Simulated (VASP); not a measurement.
# Zn47GeO48 (a cell with a defect) in VASP: single point with PBE

Aim: the single point of Zn47GeO48 (a cell with a defect) with PBE.

All numbers are computed with VASP 6.6.1; they aren't measurements. Logs are shortened: lines on timing, memory, paths and dates and some standing lists are left out, and cuts for length are marked.

## Step 1: The cell of the first run

The cell holds a defect, 96 atoms: a = 11.362 Å, b = 11.362 Å, c = 10.588 Å, α = 90.00°, β = 90.00°, γ = 120.00°.

## Step 2: Single point, PBE

Input file INCAR:

```
PREC = Accurate
ENCUT = 520
EDIFF = 1E-6
ISMEAR = 0
SIGMA = 0.01
LREAL = Auto
LASPH = T
NELM = 120
ALGO = Normal
ISIF = 2
LWAVE = F
LCHARG = F
GGA = PE
NELECT = 864.0
NBANDS = 487
GGA_COMPAT = F
```

Input file KPOINTS:

```
Automatic mesh
0
Gamma
  1 1 1
```

Input file POSCAR:

```
Zn47GeO48
1.0
    9.8397449774      5.6809794115      0.0000000000
   -9.8397449774      5.6809794115      0.0000000000
    0.0000000000      0.0000000000     10.5880969600
Zn O Ge
47 48 1
Direct
   -0.0005289404      0.1669159787      0.2490111058
    0.1657112240     -0.0008729205      0.2487884113
    0.3331555273      0.3335469183      0.2431630087
    0.0007341500      0.3335487169      0.0001028983
    0.1658167551      0.1660687441      0.0005999770
    0.3326497821     -0.0007823974      0.0006018475
   -0.0013205753      0.1663527847      0.7511152141
    0.1653165683     -0.0012715557      0.7528128096
    0.3264846457      0.3335477880      0.7527654778
    0.0014346339      0.3335502076      0.5008966283
    0.1604778647      0.1596501614      0.5030450236
    0.3262473670     -0.0060977614      0.5030395919
    0.0008050426      0.6675795323      0.2490161492
    0.1661059424      0.5001819670      0.2490155142
    0.3334988563      0.8328803388      0.2490199738
   -0.0004592458      0.8329497680      0.0001072485
    0.1668044666      0.6668784611      0.0003172564
    0.3332950258      0.5010242214      0.0006012762
    0.0015960787      0.6678068176      0.7511143976
    0.1658775764      0.5007420028      0.7511135243
    0.3329359170      0.8320867801      0.7511101938
   -0.0011660822      0.8322416788      0.5009006017
    0.1668038673      0.6668813869      0.4992792660
    0.3343762129      0.5074456535      0.5030430564
    0.5001393326      0.1665633540      0.2431427378
    0.6667717623     -0.0004869788      0.2490179864
    0.8345619971      0.3335470002      0.2487870641
    0.5001309068      0.3335459719     -0.0009826202
    0.6676236416      0.1667059272      0.0006003059
    0.8334713790      0.0002140480      0.0003187976
    0.5001363846      0.1598758260      0.7527820758
    0.6673357963     -0.0007149585      0.7511114534
    0.8349586389      0.3335491047      0.7528076455
    0.6740239265      0.1677890751      0.5030424305
    0.8334754595      0.0002222895      0.4992760291
    0.5001340139      0.6679712263      0.2487834840
    0.6671220057      0.5005316918      0.2431487099
    0.8341686946      0.8342142487      0.2490200975
    0.5001372597      0.8341449918      0.0001073242
    0.6669803255      0.6678733501      0.0006008315
    0.8344603425      0.5003864146      0.0006000676
    0.5001339192      0.6683687711      0.7528170101
    0.6738030135      0.5072150981      0.7527789345
    0.8343994058      0.8350085345      0.7511127033
    0.5001378527      0.8348543630      0.5008984588
    0.6658927901      0.6732084129      0.5030469416
    0.8397832582      0.4993082290      0.5030407763
    0.0022673555      0.1676259937      0.4393962727
    0.1665602945     -0.0000273554      0.4390863427
    0.3495250429      0.3335468941      0.4461779294
    0.0002768052      0.3335494237      0.1897447765
    0.1677488100      0.1676567389      0.1914950782
    0.3342402752      0.0011575466      0.1914989586
    0.0004865756      0.1667842396      0.9399448027
    0.1669355255      0.0003472865      0.9411406234
    0.3342326351      0.3335469008      0.9390003020
    0.0003383853      0.3335478181      0.6896911492
    0.1673592245      0.1666352645      0.6897831678
    0.3332231897      0.0007705604      0.6897828272
   -0.0019904059      0.6654911757      0.4394003317
    0.1681910719      0.4994752123      0.4393993265
    0.3342103434      0.8356779851      0.4394031110
   -0.0000036750      0.8334066820      0.1897486370
    0.1668048472      0.6668808899      0.1901862921
    0.3336404750      0.4994381154      0.1914966240
   -0.0002121311      0.6664340670      0.9399447304
    0.1672510841      0.5003100750      0.9399430023
    0.3333728165      0.8338951484      0.9399411288
   -0.0000650797      0.8333439604      0.6896943289
    0.1668023007      0.6668771633      0.6883464903
    0.3342747283      0.5004606885      0.6897814460
    0.5001369540      0.1829326007      0.4461750618
    0.6660655355      0.0016059501      0.4394016276
    0.8337067641      0.3335482204      0.4390853878
    0.5001382208      0.3335473454      0.1905245305
    0.6660323791      0.1670504427      0.1914960037
    0.8334718029      0.0002147633      0.1901880665
    0.5001366258      0.1676418181      0.9390135576
    0.6669008845      0.0006587661      0.9399418671
    0.8333386582      0.3335473909      0.9411365438
    0.5001392692      0.3335440094      0.6726011636
    0.6670491095      0.1676828634      0.6897843672
    0.8334727461      0.0002162459      0.6883445288
    0.5001348320      0.6671246913      0.4390835251
    0.6507482085      0.4841597890      0.4461742080
    0.8320825062      0.8314209333      0.4394041596
    0.5001354621      0.8336889917      0.1897485326
    0.6666312695      0.6659381342      0.1914965318
    0.8325270881      0.5000431637      0.1914967748
    0.5001355925      0.6667466916      0.9411443464
    0.6660398196      0.4994499047      0.9390100948
    0.8330260989      0.8331993393      0.9399428497
    0.5001365026      0.8337496928      0.6896934041
    0.6659980990      0.6663256305      0.6897856349
    0.8329105612      0.4994124442      0.6897831586
    0.5001389677      0.3335467972      0.5014088462
```

Potentials or basis: VASP PAW PBE potentials, release 64 (Zn, O, Ge_d).

Launch:

```
cat potpaw_PBE.64/Zn/POTCAR potpaw_PBE.64/O/POTCAR potpaw_PBE.64/Ge_d/POTCAR > POTCAR
mpirun -np 1 vasp_gam > vasp.out
```

OUTCAR:

```text
PREC = Accurate
   ENCUT = 520
   EDIFF = 1E-6
   ISMEAR = 0
   LREAL = Auto
   LASPH = T
   NELM = 120
   ISIF = 2
   GGA = PE
   NELECT = 864.0

 ion  position               nearest neighbor table
   1  0.999  0.167  0.249-  77 1.99  51 1.99  52 2.00  48 2.02
   2  0.166  0.999  0.249-  63 1.98  52 2.00  53 2.00  49 2.01
   3  0.333  0.334  0.243-  65 1.96  52 1.96  75 1.98  50 2.16
   4  0.001  0.334  0.000-  67 2.00  54 2.00  80 2.00  51 2.01
   5  0.166  0.166  0.001-  54 1.99  55 1.99  56 2.02  52 2.02
   6  0.333  0.999  0.001-  68 1.99  55 1.99  78 2.02  53 2.02
[... 88 lines left out ...]
  95  0.833  0.499  0.690-  43 1.97  47 1.98  33 2.01  19 2.02
  96  0.500  0.334  0.501-  85 1.81  50 1.81  72 1.81  81 1.81

  LATTYP: Found a hexagonal cell.
 ALAT       =    11.3619588229
 C/A-ratio  =     0.9318901014

  Lattice vectors:

 A1 = (   9.8397449774,   5.6809794115,   0.0000000000)
 A2 = (  -9.8397449774,   5.6809794115,   0.0000000000)
 A3 = (   0.0000000000,   0.0000000000,  10.5880969600)

Analysis of symmetry for initial positions (statically):
=====================================================================
 Subroutine PRICEL returns:
 Original cell was already a primitive cell.

 Routine SETGRP: Setting up the symmetry group for a
 hexagonal supercell.

 Subroutine GETGRP returns: Found  1 space group operations
 (whereof  1 operations were pure point group operations)
 out of a pool of 24 trial point group operations.

The static configuration has the point symmetry C_1 .

Analysis of symmetry for dynamics (positions and initial velocities):
=====================================================================
 Subroutine PRICEL returns:
 Original cell was already a primitive cell.

 Routine SETGRP: Setting up the symmetry group for a
 hexagonal supercell.

 Subroutine GETGRP returns: Found  1 space group operations
 (whereof  1 operations were pure point group operations)
 out of a pool of 24 trial point group operations.

The dynamic configuration has the point symmetry C_1 .

 Subroutine INISYM returns: Found  1 space group operations
 (whereof  1 operations are pure point group operations),
 and found     1 'primitive' translations

----------------------------------------------------------------------------------------

                                     Primitive cell

  volume of cell :    1183.7363

  direct lattice vectors                    reciprocal lattice vectors
     9.839744977  5.680979412  0.000000000     0.050814325  0.088012993  0.000000000
    -9.839744977  5.680979412  0.000000000    -0.050814325  0.088012993  0.000000000
     0.000000000  0.000000000 10.588096960     0.000000000  0.000000000  0.094445678

  length of vectors
    11.361958823 11.361958823 10.588096960     0.101628650  0.101628650  0.094445678

  position of ions in fractional coordinates (direct lattice)
     0.999471060  0.166915979  0.249011106
     0.165711224  0.999127079  0.248788411
     0.333155527  0.333546918  0.243163009
     0.000734150  0.333548717  0.000102898
     0.165816755  0.166068744  0.000599977
     0.332649782  0.999217603  0.000601848
[... 88 lines left out ...]
     0.832910561  0.499412444  0.689783159
     0.500138968  0.333546797  0.501408846

  ion indices of the primitive-cell ions
   primitive index   ion index
                 1           1
                 2           2
                 3           3
                 4           4
                 5           5
                 6           6
[... 88 lines left out ...]
                95          95
                96          96

----------------------------------------------------------------------------------------

 KPOINTS: Automatic mesh

Automatic generation of k-mesh.
 Grid dimensions read from file:
 generate k-points for:    1    1    1

 Generating k-lattice:

  Cartesian coordinates                     Fractional coordinates (reciprocal lattice)
     0.050814325  0.088012993  0.000000000     1.000000000  0.000000000  0.000000000
    -0.050814325  0.088012993  0.000000000     0.000000000  1.000000000  0.000000000
     0.000000000  0.000000000  0.094445678     0.000000000  0.000000000  1.000000000

  Length of vectors
     0.101628650  0.101628650  0.094445678

  Shift w.r.t. Gamma in fractional coordinates (k-lattice)
     0.000000000  0.000000000  0.000000000

 Subroutine IBZKPT returns following result:
 ===========================================

 Found      1 irreducible k-points:

 Following reciprocal coordinates:
            Coordinates               Weight
  0.000000  0.000000  0.000000      1.000000
   k-points           NKPTS =      1   k-points in BZ     NKDIM =      1   number of bands    NBANDS=    487
   number of dos      NEDOS =    301   number of ions     NIONS =     96
   total plane-waves  NPLWV = 648000
   dimension x,y,z NGX =    90 NGY =   90 NGZ =   80
   dimension x,y,z NGXF=   180 NGYF=  180 NGZF=  160
   ions per type =              47  48   1
   NGX,Y,Z   is equivalent  to a cutoff of  13.17, 13.17, 12.56 a.u.
   NGXF,Y,Z  is equivalent  to a cutoff of  26.34, 26.34, 25.12 a.u.
 SYSTEM =  unknown system
   PREC   = accura    normal or accurate (medium, high low for compatibility)
   ISTART =      0    job   : 0-new  1-cont  2-samecut
   ICHARG =      2    charge: 1-file 2-atom 10-const
   ISPIN  =      1    spin polarized calculation?
   LNONCOLLINEAR =      F non collinear calculations
   LSORBIT =      F    spin-orbit coupling
   LASPH  =      T    aspherical Exc in radial PAW
   ENCUT  =  520.0 eV  38.22 Ry    6.18 a.u.  21.13 21.13 19.69*2*pi/ulx,y,z
   NELM   =    120;   NELMIN=  2; NELMDL= -5     # of ELM steps
   EDIFF  = 0.1E-05   stopping-criterion for ELM
   LREAL  =      T    real-space projection
   EDIFFG = 0.1E-04   stopping-criterion for IOM
   NSW    =      0    number of steps for IOM
   IBRION =     -1    ionic relax: 0-MD 1-quasi-New 2-CG
   NFREE  =      0    steps in history (QN), initial steepest desc. (CG)
   ISIF   =      2    stress and relaxation
   ISYM   =      2    0-nonsym 1-usesym 2-fastsym
   POTIM  = 0.5000    time-step for ionic-motion
   TEBEG  =    0.0;   TEEND  =   0.0 temperature during run
   PSTRESS=    0.0 pullay stress
   NELECT =     864.0000    total number of electrons
   NUPDOWN=      -1.0000    fix difference up-down
   EMIN   =  10.00;   EMAX   =-10.00  energy-range for DOS
   EFERMI =   0.00;   METHOD = LEGACY
   ISMEAR =     0;   SIGMA  =   0.01  broadening in eV -4-tet -1-fermi 0-gaus
   EFERMI_NEDOS =   21; number of points for ismear=-14 and -15
   IALGO  =     38    algorithm
   IMIX   =      4    mixing-type and parameters
     AMIX     =   0.40;   BMIX     =  1.00
     AMIX_MAG =   1.60;   BMIX_MAG =  1.00
  volume/ion in A,a.u.               =      12.33        83.21
  Fermi-wavevector in a.u.,A,eV,Ry     =   1.473990  2.785436 29.560635  2.172645
  Thomas-Fermi vector in A             =   2.588816
   LORBIT       =      0    0 simple, 1 ext, 2 COOP (PROOUT), +10 PAW based schemes
   GGA     = PE    functional components
   LHFCALC =     F    Hartree Fock is set to
   AEXX    =    0.0000 exact exchange contribution
   IVDW    =     0    specifies the selected vdW correction
   LEPSILON=     F    determine dielectric tensor
   LRPA    =     F    only Hartree local field effects (RPA)
 non-spin polarized calculation
 Gauss-broadening in eV      SIGMA  =   0.01
  energy-cutoff  :      520.00
  volume of cell :     1183.74
 maximum number of plane-waves:     15968
 NGX is ok and might be reduce to    90
   NGX = 43   NGY = 43   NGZ = 39

 number of electron     864.0000373 magnetization

 Free energy of the ion-electron system (eV)
  ---------------------------------------------------
  ext. energy  EPLUGINS =         0.00000000
  ---------------------------------------------------
  free energy    TOTEN  =      -435.67395882 eV

  energy without entropy =     -435.67395882  energy(sigma->0) =     -435.67395882

 E-fermi :   1.0774     XC(G=0): -10.6997

 val. band max:        1.0099652727   @ k =   0.0000   0.0000   0.0000
 cond. band min:       1.6540001194   @ k =   0.0000   0.0000   0.0000
 fundamental gap:      0.6440348467
 Fermi energy:         1.0773925611

 k-point     1 :       0.0000    0.0000    0.0000
  band No.  band energies     occupation
      1     -23.8525      2.00000
      2     -23.8497      2.00000
      3     -23.8497      2.00000
      4     -23.6530      2.00000
      5     -23.6530      2.00000
      6     -18.2569      2.00000
[... 436 lines left out ...]
    443       5.8084      0.00000
    444       5.8084      0.00000
 [bands above 444 left out]

------------------------ aborting loop because EDIFF is reached ----------------------------------------

  FORCE on cell =-STRESS in cart. coord.  units (eV):
  Direction    XX          YY          ZZ          XY          YZ          ZX
  --------------------------------------------------------------------------------------
  -------------------------------------------------------------------------------------
  Total       -7.4077638     -7.4147941    -10.1850523      0.0011929     -0.0017193      0.0007250
  in kB      -10.0263473    -10.0358628    -13.7853844      0.0016145     -0.0023270      0.0009812
  external PRESSURE =     -11.2825315 kB  Pullay stress =       0.0000000 kB

 VOLUME and BASIS-vectors are now :
 -----------------------------------------------------------------------------
  energy-cutoff  :      520.00
  volume of cell :     1183.74
      direct lattice vectors                 reciprocal lattice vectors
     9.839744977  5.680979412  0.000000000     0.050814325  0.088012993  0.000000000
    -9.839744977  5.680979412  0.000000000    -0.050814325  0.088012993  0.000000000
     0.000000000  0.000000000 10.588096960     0.000000000  0.000000000  0.094445678

 POSITION                                       TOTAL-FORCE (eV/Angst)
 -----------------------------------------------------------------------------------
      8.19213      6.62622      2.63655         0.002137      0.001145      0.001520
     -8.20060      6.61742      2.63420         0.000212      0.001738      0.000784
     -0.00385      3.78752      2.57463         0.001316      0.000159      0.025646
     -3.27481      1.89905      0.00109        -0.000929     -0.000889     -0.000784
     -0.00248      1.88543      0.00635        -0.000216      0.005940      0.003662
     -6.55886      7.56631      0.00637         0.000379      0.006461      0.003678
[... 88 lines left out ...]
      3.28154      7.56890      7.30349         0.006819     -0.000459      0.006348
      1.63922      4.73615      5.30897        -0.000230      0.000000     -0.001309
 -----------------------------------------------------------------------------------
    total drift:                               -0.001397     -0.000483      0.055846

  FREE ENERGIE OF THE ION-ELECTRON SYSTEM (eV)
  ---------------------------------------------------
  free  energy   TOTEN  =      -435.6739588151 eV

  energy  without entropy=     -435.6739588151  energy(sigma->0) =     -435.67395882
```

Wall time 51 min (1 thread of Intel Xeon 8259CL, shared host); peak memory 1.3 GiB.

What came out:

```yaml
Free_energy: -435.6740 eV
Largest_force: 0.033 eV/Å
```

Forces on the atoms (eV/Å):
```
Zn   0.002  0.001  0.002
Zn   0.000  0.002  0.001
Zn   0.001  0.000  0.026
Zn  -0.001 -0.001 -0.001
Zn   0.000  0.006  0.004
Zn   0.000  0.006  0.004
Zn   0.004  0.002 -0.002
Zn   0.000  0.002 -0.002
Zn   0.022  0.013 -0.001
Zn  -0.004 -0.002 -0.002
Zn  -0.002  0.025 -0.007
Zn   0.002  0.025 -0.007
Zn   0.000 -0.003  0.002
Zn   0.002  0.001  0.001
Zn  -0.002  0.001  0.001
Zn   0.000  0.001 -0.001
Zn   0.000  0.000  0.000
Zn   0.005 -0.003  0.004
Zn   0.000 -0.004 -0.002
Zn   0.004  0.002 -0.003
Zn  -0.004  0.003 -0.002
Zn   0.000  0.005 -0.002
Zn   0.000  0.000 -0.005
Zn   0.021 -0.015 -0.007
Zn  -0.001  0.000  0.026
Zn  -0.002  0.001  0.001
Zn  -0.002 -0.001  0.001
Zn   0.000  0.000  0.008
Zn  -0.005 -0.004  0.004
Zn   0.000  0.000  0.000
Zn  -0.023  0.013 -0.001
Zn  -0.004  0.002 -0.002
Zn  -0.002 -0.002 -0.002
Zn  -0.021 -0.015 -0.007
Zn   0.000 -0.001 -0.005
Zn   0.002 -0.001  0.001
Zn   0.000 -0.001  0.026
Zn   0.000 -0.003  0.002
Zn   0.001 -0.001 -0.001
Zn   0.006 -0.003  0.004
Zn  -0.006 -0.003  0.004
Zn   0.002 -0.001 -0.002
Zn   0.000 -0.026 -0.001
Zn   0.000 -0.004 -0.003
Zn   0.004 -0.002 -0.002
Zn   0.023 -0.011 -0.007
Zn  -0.023 -0.011 -0.007
O   -0.008 -0.002 -0.010
O    0.000 -0.003 -0.012
O    0.021  0.012  0.003
O    0.002  0.001  0.000
O   -0.001 -0.008  0.000
O   -0.001 -0.008  0.000
O    0.000  0.000  0.004
O    0.001 -0.005  0.000
O    0.001  0.002  0.009
O    0.002  0.002  0.001
O    0.003 -0.005  0.008
O   -0.003 -0.006  0.007
O   -0.002  0.007 -0.010
O   -0.005 -0.007 -0.010
O    0.008 -0.002 -0.010
O    0.001 -0.002 -0.001
O    0.001 -0.002  0.002
O   -0.007  0.005  0.000
O    0.000  0.002  0.005
O   -0.001  0.000  0.003
O    0.001 -0.001  0.003
O   -0.001 -0.002  0.000
O   -0.002  0.003 -0.006
O   -0.003  0.006  0.007
O   -0.020  0.011  0.002
O    0.006 -0.007 -0.009
O    0.005  0.004 -0.014
O    0.001 -0.002  0.005
O    0.007  0.004  0.000
O    0.001 -0.002  0.002
O    0.000  0.001  0.009
O    0.002 -0.001  0.003
O    0.003 -0.001 -0.001
O    0.000  0.001 -0.033
O    0.003  0.006  0.005
O   -0.002  0.003 -0.005
O   -0.005  0.004 -0.014
O   -0.001 -0.024  0.003
O    0.003  0.007 -0.010
O   -0.003  0.003  0.000
O   -0.008  0.005 -0.001
O    0.007  0.004 -0.001
O   -0.001 -0.001 -0.001
O   -0.001 -0.002  0.009
O    0.000  0.002  0.005
O   -0.002  0.002  0.001
O   -0.006  0.000  0.007
O    0.007  0.000  0.006
Ge   0.000  0.000 -0.001
```

Caveat: the k points lie up to 0.64 Å⁻¹ apart; the cell carries a net charge on a neutralising background, which shifts energy and pressure; the cell is charged against a uniform background, so pressure and absolute levels hang on convention.
